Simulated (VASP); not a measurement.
# LuP (Fm-3m) in VASP: single point with PBEsol

Aim: the single point of LuP with PBEsol.

Program: VASP 6.6.1. These are calculated values, not measurements. Logs are shortened: lines on timing, memory, paths and dates and some standing lists are left out, and cuts for length are marked.

### 1 The cell of the first run

It takes space group Fm-3m (No. 225, cubic). Conventional cell: a = 5.524 Å, b = 5.524 Å, c = 5.524 Å, α = 90.00°, β = 90.00°, γ = 90.00°. Lu (site symmetry m-3m) has 6 P at 2.76 Å within 3.6 Å. Within 3.6 Å of P (site symmetry m-3m) lie 6 Lu at 2.76 Å.

### 2 Single point, PBEsol

INCAR reads:

```
SYSTEM = LuP
PREC = Accurate ; ENCUT = 600
EDIFF = 1E-6 ; ISMEAR = 1
SIGMA = 0.1 ; LREAL = .FALSE.
LASPH = .TRUE. ; NELM = 120
ALGO = Normal ; ISIF = 2
LWAVE = .FALSE. ; LCHARG = .FALSE.
GGA = PS ; NBANDS = 22
GGA_COMPAT = .FALSE.
```

KPOINTS reads:

```
Automatic mesh
0
G
  7 7 7
  0 0 0
```

POSCAR reads:

```
LuP
1.0
    0.0000000000      2.7618574800      2.7618574800
    2.7618574800      0.0000000000      2.7618574800
    2.7618574800      2.7618574800      0.0000000000
Lu P
1 1
Direct
    0.0000000000      0.0000000000      0.0000000000
    0.5000000000      0.5000000000      0.5000000000
```

Potentials or basis: VASP PAW PBE potentials, release 64 (Lu, P).

The run is started by

```
$ cat potpaw_PBE.64/Lu/POTCAR potpaw_PBE.64/P/POTCAR > POTCAR
$ mpirun -np 1 vasp_std > vasp.out
```

OUTCAR:

```text
SYSTEM = LuP
   PREC = Accurate
   ENCUT = 600
   EDIFF = 1E-6
   ISMEAR = 1
   LREAL = .FALSE.
   LASPH = .TRUE.
   NELM = 120
   ISIF = 2
   GGA = PS

 ion  position               nearest neighbor table
   1  0.000  0.000  0.000-   2 2.76   2 2.76   2 2.76   2 2.76   2 2.76   2 2.76
   2  0.500  0.500  0.500-   1 2.76   1 2.76   1 2.76   1 2.76   1 2.76   1 2.76

  LATTYP: Found a face centered cubic cell.
 ALAT       =     5.5237149600

  Lattice vectors:

 A1 = (   0.0000000000,   2.7618574800,   2.7618574800)
 A2 = (   2.7618574800,   0.0000000000,   2.7618574800)
 A3 = (   2.7618574800,   2.7618574800,   0.0000000000)

Analysis of symmetry for initial positions (statically):
=====================================================================
 Subroutine PRICEL returns:
 Original cell was already a primitive cell.

 Routine SETGRP: Setting up the symmetry group for a
 face centered cubic supercell.

 Subroutine GETGRP returns: Found 48 space group operations
 (whereof 48 operations were pure point group operations)
 out of a pool of 48 trial point group operations.

The static configuration has the point symmetry O_h .

Analysis of symmetry for dynamics (positions and initial velocities):
=====================================================================
 Subroutine PRICEL returns:
 Original cell was already a primitive cell.

 Routine SETGRP: Setting up the symmetry group for a
 face centered cubic supercell.

 Subroutine GETGRP returns: Found 48 space group operations
 (whereof 48 operations were pure point group operations)
 out of a pool of 48 trial point group operations.

The dynamic configuration has the point symmetry O_h .

 Subroutine INISYM returns: Found 48 space group operations
 (whereof 48 operations are pure point group operations),
 and found     1 'primitive' translations

----------------------------------------------------------------------------------------

                                     Primitive cell

  volume of cell :      42.1341

  direct lattice vectors                    reciprocal lattice vectors
     0.000000000  2.761857480  2.761857480    -0.181037582  0.181037582  0.181037582
     2.761857480  0.000000000  2.761857480     0.181037582 -0.181037582  0.181037582
     2.761857480  2.761857480  0.000000000     0.181037582  0.181037582 -0.181037582

  length of vectors
     3.905856306  3.905856306  3.905856306     0.313566290  0.313566290  0.313566290

  position of ions in fractional coordinates (direct lattice)
     0.000000000  0.000000000  0.000000000
     0.500000000  0.500000000  0.500000000

  ion indices of the primitive-cell ions
   primitive index   ion index
                 1           1
                 2           2

----------------------------------------------------------------------------------------

 KPOINTS: Automatic mesh

Automatic generation of k-mesh.
 Grid dimensions read from file:
 generate k-points for:    7    7    7

 Generating k-lattice:

  Cartesian coordinates                     Fractional coordinates (reciprocal lattice)
    -0.025862512  0.025862512  0.025862512     0.142857143  0.000000000  0.000000000
     0.025862512 -0.025862512  0.025862512     0.000000000  0.142857143  0.000000000
     0.025862512  0.025862512 -0.025862512     0.000000000  0.000000000  0.142857143

  Length of vectors
     0.044795184  0.044795184  0.044795184

  Shift w.r.t. Gamma in fractional coordinates (k-lattice)
     0.000000000  0.000000000  0.000000000

 Subroutine IBZKPT returns following result:
 ===========================================

 Found     20 irreducible k-points:

 Following reciprocal coordinates:
            Coordinates               Weight
  0.000000  0.000000  0.000000      1.000000
  0.142857  0.000000  0.000000      8.000000
  0.285714  0.000000  0.000000      8.000000
  0.428571  0.000000  0.000000      8.000000
  0.142857  0.142857  0.000000      6.000000
  0.285714  0.142857  0.000000     24.000000
[... 12 lines left out ...]
 -0.428571  0.428571  0.142857     24.000000
 -0.285714  0.428571  0.142857     24.000000
   k-points           NKPTS =     20   k-points in BZ     NKDIM =     20   number of bands    NBANDS=     22
   number of dos      NEDOS =    301   number of ions     NIONS =      2
   total plane-waves  NPLWV =  32768
   dimension x,y,z NGX =    32 NGY =   32 NGZ =   32
   dimension x,y,z NGXF=    64 NGYF=   64 NGZF=   64
   ions per type =               1   1
   NGX,Y,Z   is equivalent  to a cutoff of  13.62, 13.62, 13.62 a.u.
   NGXF,Y,Z  is equivalent  to a cutoff of  27.24, 27.24, 27.24 a.u.
 SYSTEM =  LuP
   PREC   = accura    normal or accurate (medium, high low for compatibility)
   ISTART =      0    job   : 0-new  1-cont  2-samecut
   ICHARG =      2    charge: 1-file 2-atom 10-const
   ISPIN  =      1    spin polarized calculation?
   LNONCOLLINEAR =      F non collinear calculations
   LSORBIT =      F    spin-orbit coupling
   LASPH  =      T    aspherical Exc in radial PAW
   ENCUT  =  600.0 eV  44.10 Ry    6.64 a.u.   7.80  7.80  7.80*2*pi/ulx,y,z
   NELM   =    120;   NELMIN=  2; NELMDL= -5     # of ELM steps
   EDIFF  = 0.1E-05   stopping-criterion for ELM
   LREAL  =      F    real-space projection
   EDIFFG = 0.1E-04   stopping-criterion for IOM
   NSW    =      0    number of steps for IOM
   IBRION =     -1    ionic relax: 0-MD 1-quasi-New 2-CG
   NFREE  =      0    steps in history (QN), initial steepest desc. (CG)
   ISIF   =      2    stress and relaxation
   ISYM   =      2    0-nonsym 1-usesym 2-fastsym
   POTIM  = 0.5000    time-step for ionic-motion
   TEBEG  =    0.0;   TEEND  =   0.0 temperature during run
   PSTRESS=    0.0 pullay stress
   NELECT =      30.0000    total number of electrons
   NUPDOWN=      -1.0000    fix difference up-down
   EMIN   =  10.00;   EMAX   =-10.00  energy-range for DOS
   EFERMI =   0.00;   METHOD = LEGACY
   ISMEAR =     1;   SIGMA  =   0.10  broadening in eV -4-tet -1-fermi 0-gaus
   EFERMI_NEDOS =   21; number of points for ismear=-14 and -15
   IALGO  =     38    algorithm
   IMIX   =      4    mixing-type and parameters
     AMIX     =   0.40;   BMIX     =  1.00
     AMIX_MAG =   1.60;   BMIX_MAG =  1.00
  volume/ion in A,a.u.               =      21.07       142.17
  Fermi-wavevector in a.u.,A,eV,Ry     =   1.461854  2.762503 29.075881  2.137017
  Thomas-Fermi vector in A             =   2.578136
   LORBIT       =      0    0 simple, 1 ext, 2 COOP (PROOUT), +10 PAW based schemes
   GGA     = PS    functional components
   LHFCALC =     F    Hartree Fock is set to
   AEXX    =    0.0000 exact exchange contribution
   IVDW    =     0    specifies the selected vdW correction
   LEPSILON=     F    determine dielectric tensor
   LRPA    =     F    only Hartree local field effects (RPA)
 non-spin polarized calculation
 Methfessel and Paxton  Order N= 1 SIGMA  =   0.10
  energy-cutoff  :      600.00
  volume of cell :       42.13
 maximum number of plane-waves:      1420
   NGX = 15   NGY = 15   NGZ = 15

 number of electron      30.0000005 magnetization

 Free energy of the ion-electron system (eV)
  ---------------------------------------------------
  ext. energy  EPLUGINS =         0.00000000
  ---------------------------------------------------
  free energy    TOTEN  =       -13.89342578 eV

  energy without entropy =      -13.89281293  energy(sigma->0) =      -13.89322149

 E-fermi :   3.8749     XC(G=0): -11.0921

 val. band max:        3.8434292373   @ k =   0.1429   0.1429   0.0000
 cond. band min:       4.0738756971   @ k =   0.2857   0.2857   0.0000
 fundamental gap:      0.2304464598
 Fermi energy:         3.8748600249

 k-point     1 :       0.0000    0.0000    0.0000
  band No.  band energies     occupation
      1     -51.6522      2.00000
      2     -22.2744      2.00000
      3     -22.2744      2.00000
      4     -22.2744      2.00000
      5      -7.0382      2.00000
      6      -0.4797      2.00000
[... 14 lines left out ...]
     21       8.2882      0.00000
     22      12.7223      0.00000

 k-point     2 :       0.1429    0.0000    0.0000
  band No.  band energies     occupation
      1     -51.6511      2.00000
      2     -22.3101      2.00000
      3     -22.2783      2.00000
      4     -22.2783      2.00000
      5      -6.7532      2.00000
      6      -0.4910      2.00000
[... 14 lines left out ...]
     21       9.5655      0.00000
     22      13.6008      0.00000

 k-point     3 :       0.2857    0.0000    0.0000
  band No.  band energies     occupation
      1     -51.6488      2.00000
      2     -22.3888      2.00000
      3     -22.2869      2.00000
      4     -22.2869      2.00000
      5      -5.9989      2.00000
      6      -0.5334      2.00000
[... 14 lines left out ...]
     21      11.0522      0.00000
     22      13.6933      0.00000

 k-point     4 :       0.4286    0.0000    0.0000
  band No.  band energies     occupation
      1     -51.6469      2.00000
      2     -22.4506      2.00000
      3     -22.2938      2.00000
      4     -22.2938      2.00000
      5      -5.1697      2.00000
      6      -0.8505      2.00000
[... 14 lines left out ...]
     21      11.4573      0.00000
     22      13.2570      0.00000

 k-point     5 :       0.1429    0.1429    0.0000
  band No.  band energies     occupation
      1     -51.6508      2.00000
      2     -22.3078      2.00000
      3     -22.2863      2.00000
      4     -22.2863      2.00000
      5      -6.6767      2.00000
      6      -0.4809      2.00000
[... 317 lines left out ...]
 k-point    18 :      -0.4286    0.2857    0.1429
  band No.  band energies     occupation
      1     -51.6458      2.00000
      2     -22.4192      2.00000
      3     -22.3478      2.00000
      4     -22.3127      2.00000
      5      -5.2113      2.00000
      6      -0.4911      2.00000
[... 14 lines left out ...]
     21      11.5158      0.00000
     22      13.5955      0.00000

 k-point    19 :      -0.4286    0.4286    0.1429
  band No.  band energies     occupation
      1     -51.6452      2.00000
      2     -22.4131      2.00000
      3     -22.3518      2.00000
      4     -22.3342      2.00000
      5      -5.3666      2.00000
      6      -0.4599      2.00000
[... 14 lines left out ...]
     21      11.2240      0.00000
     22      14.0138      0.00000

 k-point    20 :      -0.2857    0.4286    0.1429
  band No.  band energies     occupation
      1     -51.6450      2.00000
      2     -22.3909      2.00000
      3     -22.3852      2.00000
      4     -22.3307      2.00000
      5      -5.2114      2.00000
      6      -0.4650      2.00000
[... 14 lines left out ...]
     21      12.7505      0.00000
     22      14.0476      0.00000

------------------------ aborting loop because EDIFF is reached ----------------------------------------

  FORCE on cell =-STRESS in cart. coord.  units (eV):
  Direction    XX          YY          ZZ          XY          YZ          ZX
  --------------------------------------------------------------------------------------
  -------------------------------------------------------------------------------------
  Total       -0.8242119     -0.8242119     -0.8242119      0.0000000      0.0000000      0.0000000
  in kB      -31.3412031    -31.3412031    -31.3412031      0.0000000      0.0000000      0.0000000
  external PRESSURE =     -31.3412031 kB  Pullay stress =       0.0000000 kB

 VOLUME and BASIS-vectors are now :
 -----------------------------------------------------------------------------
  energy-cutoff  :      600.00
  volume of cell :       42.13
      direct lattice vectors                 reciprocal lattice vectors
     0.000000000  2.761857480  2.761857480    -0.181037582  0.181037582  0.181037582
     2.761857480  0.000000000  2.761857480     0.181037582 -0.181037582  0.181037582
     2.761857480  2.761857480  0.000000000     0.181037582  0.181037582 -0.181037582

 POSITION                                       TOTAL-FORCE (eV/Angst)
 -----------------------------------------------------------------------------------
      0.00000      0.00000      0.00000        -0.000000      0.000000      0.000000
      2.76186      2.76186      2.76186         0.000000     -0.000000     -0.000000
 -----------------------------------------------------------------------------------
    total drift:                                0.000000     -0.000000     -0.000000

  FREE ENERGIE OF THE ION-ELECTRON SYSTEM (eV)
  ---------------------------------------------------
  free  energy   TOTEN  =       -13.8934257771 eV

  energy  without entropy=      -13.8928129287  energy(sigma->0) =      -13.89322149
```

It took 21 s on 1 thread of Intel Xeon (Emerald Rapids), shared host; peak memory 0.2 GiB.

Results:

```yaml
Free_energy: -13.8934 eV
Pressure: -3.1 GPa
Band_gap_on_the_k_mesh: zero (bands 15 and 16 overlap by 1.15 eV)
```

Levels at points of the mesh, in eV from the Fermi level:
| k point | band 11 | band 12 | band 13 | band 14 | band 15 | band 16 | band 17 | band 18 | band 19 | band 20 |
| --- | --- | --- | --- | --- | --- | --- | --- | --- | --- | --- |
| (0.00, 0.00, 0.00) | -4.25 | -4.25 | 0.76 | 0.76 | 0.76 | 1.71 | 1.71 | 1.71 | 2.57 | 2.57 |

Caveat: the cell stands under tension; the PAW data sets were made with another functional, which shifts forces and pressure a little; spin-orbit coupling is left out, which moves the levels of the heavy elements.

The gap in the log of VASP goes by the Fermi energy; the results here count the filled bands.